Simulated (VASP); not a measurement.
# LiPb (R-3m) in VASP: notebook

LiPb is run at these levels: r2SCAN; tasks: single point.

Everything below comes from runs of VASP 6.6.1. Logs are shortened: lines on timing, memory, paths and dates and some standing lists are left out, and cuts for length are marked.

## (1) The cell of the first run

Symmetry: R-3m, No. 166, trigonal system. Conventional cell: a = 4.912 Å, b = 4.912 Å, c = 6.188 Å, α = 90.00°, β = 90.00°, γ = 120.00°. Li (site symmetry -3m) has 8 Pb at 3.02 to 3.09 Å and 6 Li at 3.51 Å within 4.0 Å. Pb (site symmetry -3m) has 8 Li at 3.02 to 3.09 Å and 6 Pb at 3.51 Å within 4.0 Å.

## (2) Single point, r2SCAN (strain -0.015 along x and y, +0.000 along z)

File POSCAR:

```
LiPb
1.0
    2.4560977796      1.4180287142      2.0626700000
   -2.4560977796      1.4180287142      2.0626700000
    0.0000000000     -2.8360574285      2.0626700000
Li Pb
1 1
Direct
    0.5000000000      0.5000000000      0.5000000000
    0.0000000000      0.0000000000      0.0000000000
```

File INCAR.step1:

```
PREC = Accurate
ENCUT = 520
ISMEAR = 0
SIGMA = 0.15
LREAL = F
LASPH = T
NELM = 100
NBANDS = 16
GGA = PE
ALGO = Normal
EDIFF = 1E-4
LWAVE = T
LCHARG = F
```

File INCAR.step2:

```
PREC = Accurate
ENCUT = 520
EDIFF = 1E-6
ISMEAR = 0
SIGMA = 0.15
LREAL = F
LASPH = T
NELM = 100
ALGO = Normal
ISIF = 2
LWAVE = F
LCHARG = T
METAGGA = R2SCAN
LMIXTAU = T
LELF = T
LVHAR = T
NBANDS = 16
ISTART = 1
```

File KPOINTS:

```
Automatic mesh
0
Gamma
  12 12 12
```

Potentials or basis: VASP PAW PBE potentials, release 64 (Li_sv, Pb_d).

On the command line:

```sh
$ cat potpaw_PBE.64/Li_sv/POTCAR potpaw_PBE.64/Pb_d/POTCAR > POTCAR
$ cp INCAR.step1 INCAR
$ mpirun -np 1 vasp_std > vasp.out
$ cp INCAR.step2 INCAR
$ mpirun -np 1 vasp_std > vasp.out
```

OUTCAR:

```text
PREC = Accurate
   ENCUT = 520
   EDIFF = 1E-6
   ISMEAR = 0
   LREAL = F
   LASPH = T
   NELM = 100
   ISIF = 2
   METAGGA = R2SCAN
   ISTART = 1

 ion  position               nearest neighbor table
   1  0.500  0.500  0.500-   2 3.02   2 3.02   2 3.02   2 3.02   2 3.02   2 3.02   2 3.09   2 3.09

   2  0.000  0.000  0.000-   1 3.02   1 3.02   1 3.02   1 3.02   1 3.02   1 3.02   1 3.09   1 3.09

  LATTYP: Found a trigonal (rhomboedric) cell.
 ALAT       =     3.5068260958
 COS(alpha) =     0.0189461616

  Lattice vectors:

 A1 = (   2.4560977796,   1.4180287142,   2.0626700000)
 A2 = (  -2.4560977796,   1.4180287142,   2.0626700000)
 A3 = (   0.0000000000,  -2.8360574285,   2.0626700000)

Analysis of symmetry for initial positions (statically):
=====================================================================
 Subroutine PRICEL returns:
 Original cell was already a primitive cell.

 Routine SETGRP: Setting up the symmetry group for a
 trigonal (rhombohedral) supercell.

 Subroutine GETGRP returns: Found 12 space group operations
 (whereof 12 operations were pure point group operations)
 out of a pool of 12 trial point group operations.

The static configuration has the point symmetry D_3d.

Analysis of symmetry for dynamics (positions and initial velocities):
=====================================================================
 Subroutine PRICEL returns:
 Original cell was already a primitive cell.

 Routine SETGRP: Setting up the symmetry group for a
 trigonal (rhombohedral) supercell.

 Subroutine GETGRP returns: Found 12 space group operations
 (whereof 12 operations were pure point group operations)
 out of a pool of 12 trial point group operations.

The dynamic configuration has the point symmetry D_3d.

 Subroutine INISYM returns: Found 12 space group operations
 (whereof 12 operations are pure point group operations),
 and found     1 'primitive' translations

----------------------------------------------------------------------------------------

                                     Primitive cell

  volume of cell :      43.1034

  direct lattice vectors                    reciprocal lattice vectors
     2.456097780  1.418028714  2.062670000     0.203574957  0.117534056  0.161602842
    -2.456097780  1.418028714  2.062670000    -0.203574957  0.117534056  0.161602842
     0.000000000 -2.836057429  2.062670000     0.000000000 -0.235068113  0.161602842

  length of vectors
     3.506826096  3.506826096  3.506826096     0.285258647  0.285258647  0.285258647

  position of ions in fractional coordinates (direct lattice)
     0.500000000  0.500000000  0.500000000
     0.000000000  0.000000000  0.000000000

  ion indices of the primitive-cell ions
   primitive index   ion index
                 1           1
                 2           2

----------------------------------------------------------------------------------------

 KPOINTS: Automatic mesh

Automatic generation of k-mesh.
 Grid dimensions read from file:
 generate k-points for:   12   12   12

 Generating k-lattice:

  Cartesian coordinates                     Fractional coordinates (reciprocal lattice)
     0.016964580  0.009794505  0.013466903     0.083333333 -0.000000000  0.000000000
    -0.016964580  0.009794505  0.013466903    -0.000000000  0.083333333  0.000000000
     0.000000000 -0.019589009  0.013466903     0.000000000  0.000000000  0.083333333

  Length of vectors
     0.023771554  0.023771554  0.023771554

  Shift w.r.t. Gamma in fractional coordinates (k-lattice)
     0.000000000  0.000000000  0.000000000

 Subroutine IBZKPT returns following result:
 ===========================================

 Found    189 irreducible k-points:

 Following reciprocal coordinates:
            Coordinates               Weight
  0.000000  0.000000  0.000000      1.000000
  0.083333 -0.000000 -0.000000      6.000000
  0.166667 -0.000000 -0.000000      6.000000
  0.250000 -0.000000 -0.000000      6.000000
  0.333333 -0.000000  0.000000      6.000000
  0.416667 -0.000000  0.000000      6.000000
[... 16 lines left out ...]
  0.500000  0.166667  0.000000     12.000000
 -0.416667  0.166667 -0.000000     12.000000
 [... further k-points ...]
   k-points           NKPTS =    189   k-points in BZ     NKDIM =    189   number of bands    NBANDS=     16
   number of dos      NEDOS =    301   number of ions     NIONS =      2
   total plane-waves  NPLWV =  21952
   dimension x,y,z NGX =    28 NGY =   28 NGZ =   28
   dimension x,y,z NGXF=    56 NGYF=   56 NGZF=   56
   ions per type =               1   1
   NGX,Y,Z   is equivalent  to a cutoff of  13.27, 13.27, 13.27 a.u.
   NGXF,Y,Z  is equivalent  to a cutoff of  26.55, 26.55, 26.55 a.u.
 SYSTEM =  unknown system
   PREC   = accura    normal or accurate (medium, high low for compatibility)
   ISTART =      1    job   : 0-new  1-cont  2-samecut
   ICHARG =      0    charge: 1-file 2-atom 10-const
   ISPIN  =      1    spin polarized calculation?
   LNONCOLLINEAR =      F non collinear calculations
   LSORBIT =      F    spin-orbit coupling
   LASPH  =      T    aspherical Exc in radial PAW
   ENCUT  =  520.0 eV  38.22 Ry    6.18 a.u.   6.52  6.52  6.52*2*pi/ulx,y,z
   NELM   =    100;   NELMIN=  2; NELMDL=  0     # of ELM steps
   EDIFF  = 0.1E-05   stopping-criterion for ELM
   LREAL  =      F    real-space projection
   EDIFFG = 0.1E-04   stopping-criterion for IOM
   NSW    =      0    number of steps for IOM
   IBRION =     -1    ionic relax: 0-MD 1-quasi-New 2-CG
   NFREE  =      0    steps in history (QN), initial steepest desc. (CG)
   ISIF   =      2    stress and relaxation
   ISYM   =      2    0-nonsym 1-usesym 2-fastsym
   POTIM  = 0.5000    time-step for ionic-motion
   TEBEG  =    0.0;   TEEND  =   0.0 temperature during run
   PSTRESS=    0.0 pullay stress
   NELECT =      17.0000    total number of electrons
   NUPDOWN=      -1.0000    fix difference up-down
   EMIN   =  10.00;   EMAX   =-10.00  energy-range for DOS
   EFERMI =   0.00;   METHOD = LEGACY
   ISMEAR =     0;   SIGMA  =   0.15  broadening in eV -4-tet -1-fermi 0-gaus
   EFERMI_NEDOS =   21; number of points for ismear=-14 and -15
   IALGO  =     38    algorithm
   IMIX   =      4    mixing-type and parameters
     AMIX     =   0.40;   BMIX     =  1.00
     AMIX_MAG =   1.60;   BMIX_MAG =  1.00
  volume/ion in A,a.u.               =      21.55       145.44
  Fermi-wavevector in a.u.,A,eV,Ry     =   1.200569  2.268747 19.610985  1.441367
  Thomas-Fermi vector in A             =   2.336402
   LORBIT       =      0    0 simple, 1 ext, 2 COOP (PROOUT), +10 PAW based schemes
   METAGGA = R2SCAN    functional components
   LHFCALC =     F    Hartree Fock is set to
   AEXX    =    0.0000 exact exchange contribution
   IVDW    =     0    specifies the selected vdW correction
   LEPSILON=     F    determine dielectric tensor
   LRPA    =     F    only Hartree local field effects (RPA)
 non-spin polarized calculation
 Gauss-broadening in eV      SIGMA  =   0.15
  energy-cutoff  :      520.00
  volume of cell :       43.10
 maximum number of plane-waves:      1183
 NGX is ok and might be reduce to    28
   NGX = 13   NGY = 13   NGZ = 13

 number of electron      17.0000014 magnetization

 Free energy of the ion-electron system (eV)
  ---------------------------------------------------
  ext. energy  EPLUGINS =         0.00000000
  ---------------------------------------------------
  free energy    TOTEN  =       -59.31456586 eV

  energy without entropy =      -59.30539231  energy(sigma->0) =      -59.30997908

 E-fermi :   5.8157     XC(G=0): -10.3163

 val. band max:        5.8120419696   @ k =   0.5000   0.2500  -0.0000
 cond. band min:       5.8240632771   @ k =   0.4167   0.2500   0.0833
 fundamental gap:      0.0120213075
 Fermi energy:         5.8157122448

 k-point     1 :       0.0000    0.0000    0.0000
  band No.  band energies     occupation
      1     -42.7436      2.00000
      2     -11.7598      2.00000
      3     -11.7598      2.00000
      4     -11.4700      2.00000
      5     -11.4700      2.00000
      6     -11.4654      2.00000
[... 8 lines left out ...]
     15      20.1141      0.00000
     16      20.1141      0.00000

 k-point     2 :       0.0833   -0.0000   -0.0000
  band No.  band energies     occupation
      1     -42.7435      2.00000
      2     -11.7586      2.00000
      3     -11.7426      2.00000
      4     -11.4764      2.00000
      5     -11.4740      2.00000
      6     -11.4672      2.00000
[... 8 lines left out ...]
     15      19.5013      0.00000
     16      19.8373      0.00000

 k-point     3 :       0.1667   -0.0000   -0.0000
  band No.  band energies     occupation
      1     -42.7432      2.00000
      2     -11.7553      2.00000
      3     -11.6958      2.00000
      4     -11.4937      2.00000
      5     -11.4904      2.00000
      6     -11.4663      2.00000
[... 8 lines left out ...]
     15      18.1700      0.00000
     16      19.0943      0.00000

 k-point     4 :       0.2500   -0.0000   -0.0000
  band No.  band energies     occupation
      1     -42.7429      2.00000
      2     -11.7508      2.00000
      3     -11.6326      2.00000
      4     -11.5172      2.00000
      5     -11.5134      2.00000
      6     -11.4643      2.00000
[... 8 lines left out ...]
     15      17.3241      0.00000
     16      18.5339      0.00000
[... 324 lines left out ...]
 k-point    22 :       0.4167    0.1667    0.0000
  band No.  band energies     occupation
      1     -42.7419      2.00000
      2     -11.6996      2.00000
      3     -11.5866      2.00000
      4     -11.5522      2.00000
      5     -11.4926      2.00000
      6     -11.4826      2.00000
[... 8 lines left out ...]
     15      17.3097      0.00000
     16      19.2542      0.00000

 k-point    23 :       0.5000    0.1667    0.0000
  band No.  band energies     occupation
      1     -42.7418      2.00000
      2     -11.6982      2.00000
      3     -11.5928      2.00000
      4     -11.5583      2.00000
      5     -11.4833      2.00000
      6     -11.4747      2.00000
[... 8 lines left out ...]
     15      17.9079      0.00000
     16      18.3806      0.00000

 k-point    24 :      -0.4167    0.1667   -0.0000
  band No.  band energies     occupation
      1     -42.7420      2.00000
      2     -11.6996      2.00000
      3     -11.5856      2.00000
      4     -11.5523      2.00000
      5     -11.4931      2.00000
      6     -11.4828      2.00000
[... 8 lines left out ...]
     15      17.6593      0.00000
     16      18.7044      0.00000

 [... further k-points ...]
[... 5 lines left out ...]
  --------------------------------------------------------------------------------------
  -------------------------------------------------------------------------------------
  Total        0.4074530      0.4074530      0.1043482     -0.0000000     -0.0000000      0.0000000
  in kB       15.1452510     15.1452510      3.8786785     -0.0000000     -0.0000000      0.0000000
  external PRESSURE =      11.3897268 kB  Pullay stress =       0.0000000 kB

 VOLUME and BASIS-vectors are now :
 -----------------------------------------------------------------------------
  energy-cutoff  :      520.00
  volume of cell :       43.10
      direct lattice vectors                 reciprocal lattice vectors
     2.456097780  1.418028714  2.062670000     0.203574957  0.117534056  0.161602842
    -2.456097780  1.418028714  2.062670000    -0.203574957  0.117534056  0.161602842
     0.000000000 -2.836057429  2.062670000     0.000000000 -0.235068113  0.161602842

 POSITION                                       TOTAL-FORCE (eV/Angst)
 -----------------------------------------------------------------------------------
      0.00000     -0.00000      3.09400        -0.000000     -0.000000      0.000000
      0.00000      0.00000      0.00000         0.000000      0.000000     -0.000000
 -----------------------------------------------------------------------------------
    total drift:                               -0.000000     -0.000000      0.000000

  FREE ENERGIE OF THE ION-ELECTRON SYSTEM (eV)
  ---------------------------------------------------
  free  energy   TOTEN  =       -59.3145658593 eV

  energy  without entropy=      -59.3053923088  energy(sigma->0) =      -59.30997908
```

It took 19 min on 1 thread of AMD EPYC 7R43 (Zen 3), shared host; peak memory 0.21 GiB.

Results:

```
Free energy            : -59.3146 eV
Band gap on the k mesh : zero (an odd number of electrons rules out a gap without spin polarisation)
```

Levels at points of the mesh, in eV from the Fermi level:
| k point | band 5 | band 6 | band 7 | band 8 | band 9 | band 10 | band 11 | band 12 | band 13 | band 14 |
| --- | --- | --- | --- | --- | --- | --- | --- | --- | --- | --- |
| (0.00, 0.00, 0.00) | -17.29 | -17.28 | -11.27 | 2.35 | 2.35 | 2.58 | 6.56 | 6.81 | 6.81 | 13.81 |
| (0.50, 0.00, 0.00) | -17.32 | -17.28 | -9.57 | -4.37 | 4.80 | 4.94 | 6.76 | 8.01 | 8.19 | 8.78 |
| (0.50, 0.50, 0.00) | -17.36 | -17.14 | -7.64 | -3.19 | -3.04 | 2.67 | 6.90 | 9.29 | 9.87 | 9.91 |
| (0.50, 0.50, 0.50) | -17.13 | -17.13 | -5.83 | -0.99 | -0.75 | -0.75 | 2.64 | 2.87 | 2.87 | 7.28 |

Caveat: the cell differs from its parent crystal (strain -0.015 along x and y, +0.000 along z); the cutoff is under 1.25 times the usual one of these potentials, so pressure, stress and relaxed cells hold a basis-set (Pulay) error; the PAW data sets were made with another functional, which shifts forces and pressure a little; spin-orbit coupling is left out, which moves the levels of the heavy elements.

(Continued in part 2 of 2.)

The gap in the log of VASP goes by the Fermi energy; the results here count the filled bands.